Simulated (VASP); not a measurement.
Set up this calculation in VASP 6.6.1, as the native input.

* Task: md scan
* Functional: LDA
* Potentials or basis: VASP PAW LDA potentials, release 64 (Li, H)
* Cutoff: 380 eV
* k mesh: 10 × 10 × 10
* Occupations: gaussian, width 0.03 eV
* Spin: no spin polarisation
* Mode name: optical mode at Gamma along [111]
* Step ang: 0.01
* Start ang: -0.04
* Mode mass amu: 0.88016
* Ladder: scan
* Ladder role: tight
* Further INCAR settings: ALGO = Normal; EDIFF = 1e-08; ISYM = 0; IBRION = 0; POTIM = 1; NSW = 9

The structure of LiH lies in POSCAR:

```
LiH
1.0
    0.0000000000      2.0367500000      2.0367500000
    2.0367500000      0.0000000000      2.0367500000
    2.0367500000      2.0367500000      0.0000000000
Li H
1 1
Direct
   -0.0007190090     -0.0007190090     -0.0007190090
    0.5049503198      0.5049503198      0.5049503198

    0.0007322208   0.0007322208   0.0007322208
   -0.0050412819  -0.0050412819  -0.0050412819
```

These files were run (other wordings do the same):

INCAR

```
SYSTEM = LiH
GGA = CA
PREC = Accurate
ENCUT = 380
EDIFF = 1E-8
ALGO = Normal
LREAL = .FALSE.
LASPH = .TRUE.
ISMEAR = 0
SIGMA = 0.03
ISYM = 0
LWAVE = .FALSE.
LCHARG = .FALSE.
IBRION = 0
SMASS = -2
POTIM = 1
NSW = 9
NELMIN = 4
KPAR = 2
```

KPOINTS

```
Automatic mesh
0
Gamma
  10 10 10
  0 0 0
```

Potentials or basis: VASP PAW LDA potentials, release 64 (Li, H).

Command:

```sh
$ cat potpaw_LDA.64/Li/POTCAR potpaw_LDA.64/H/POTCAR > POTCAR
$ mpirun -np 2 vasp_std > vasp.out
```

Wall time 25 s on 2 MPI ranks on Intel(R) Xeon(R) Platinum 8259CL CPU @ 2.50GHz (Skylake/Cascade Lake), with other jobs on the host, peak memory 0.16 GiB a rank.
